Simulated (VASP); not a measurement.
The system is FeB2.

```
CELL_PARAMETERS angstrom
3.04500 0.00000 0.00000
-1.52250 2.63705 0.00000
0.00000 0.00000 3.03500
ATOMIC_POSITIONS crystal
Fe 0.00000 0.00000 0.00000
B 0.66667 0.33333 0.50000
B 0.33333 0.66667 0.50000
```

```yaml
Program: VASP 6.6.1
Task: relaxation of cell and atoms
Functional: PBEsol
Potentials_or_basis: VASP PAW PBE potentials, release 64 (Fe, B)
Cutoff: 600 eV
k_mesh: 8 × 8 × 8
Occupations: fermi-dirac, width 0.05 eV
Spin: collinear spin, ferromagnetic start
Starting_moments: "[3.0, 0.0, 0.0] μB"
```

At the start: pressure -18.9 GPa; volume 8.12 Å³/atom.

How do energy, volume and symmetry change on relaxing?

Over 10 steps the energy falls by 97.9 meV/atom and the volume is 7.05 Å³/atom (-13.3 %); space group P6/mmm (No. 191, to 0.05 Å); moment 0.61 μB per cell.

Step by step:
```
step  energy change (eV)  largest force (eV/Å)  pressure (GPa)  volume (Å³)
   1              0.0000                0.0000          -18.95        24.37
   2             -0.1806                0.0000            8.58        21.14
   3             -0.1977                0.0000            0.73        21.72
   4             -0.1978                0.0000           -0.54        21.82
   5             -0.2245                0.0000            0.70        21.57
   6             -0.2786                0.0000            7.31        20.79
   7             -0.2931                0.0000            1.50        21.07
   8             -0.2935                0.0000            0.35        21.13
   9             -0.2935                0.0000            0.52        21.12
  10             -0.2936                0.0000            0.33        21.14
```

Final structure:
```
CELL_PARAMETERS angstrom
3.03272 0.00000 0.00000
-1.51636 2.62641 0.00000
0.00000 0.00000 2.65412
ATOMIC_POSITIONS crystal
Fe 0.00000 0.00000 0.00000
B 0.66667 0.33333 0.50000
B 0.33333 0.66667 0.50000
```

Caveat: the PAW data sets were made with another functional, which shifts forces and pressure a little; the volume moved by -13 % from the deposited cell, more than functionals usually miss; a cell with one magnetic atom can't hold antiferromagnetic order, which such compounds often take.

Cost: the PBEsol cell relaxation behind this (3 atoms in its input) took 2.1 min (wall time) on one MPI rank of Intel Xeon Platinum 8488C (Sapphire Rapids). The command was `mpirun -np 1 vasp_std > vasp.out`. The host was shared with other jobs, which can slow a run.
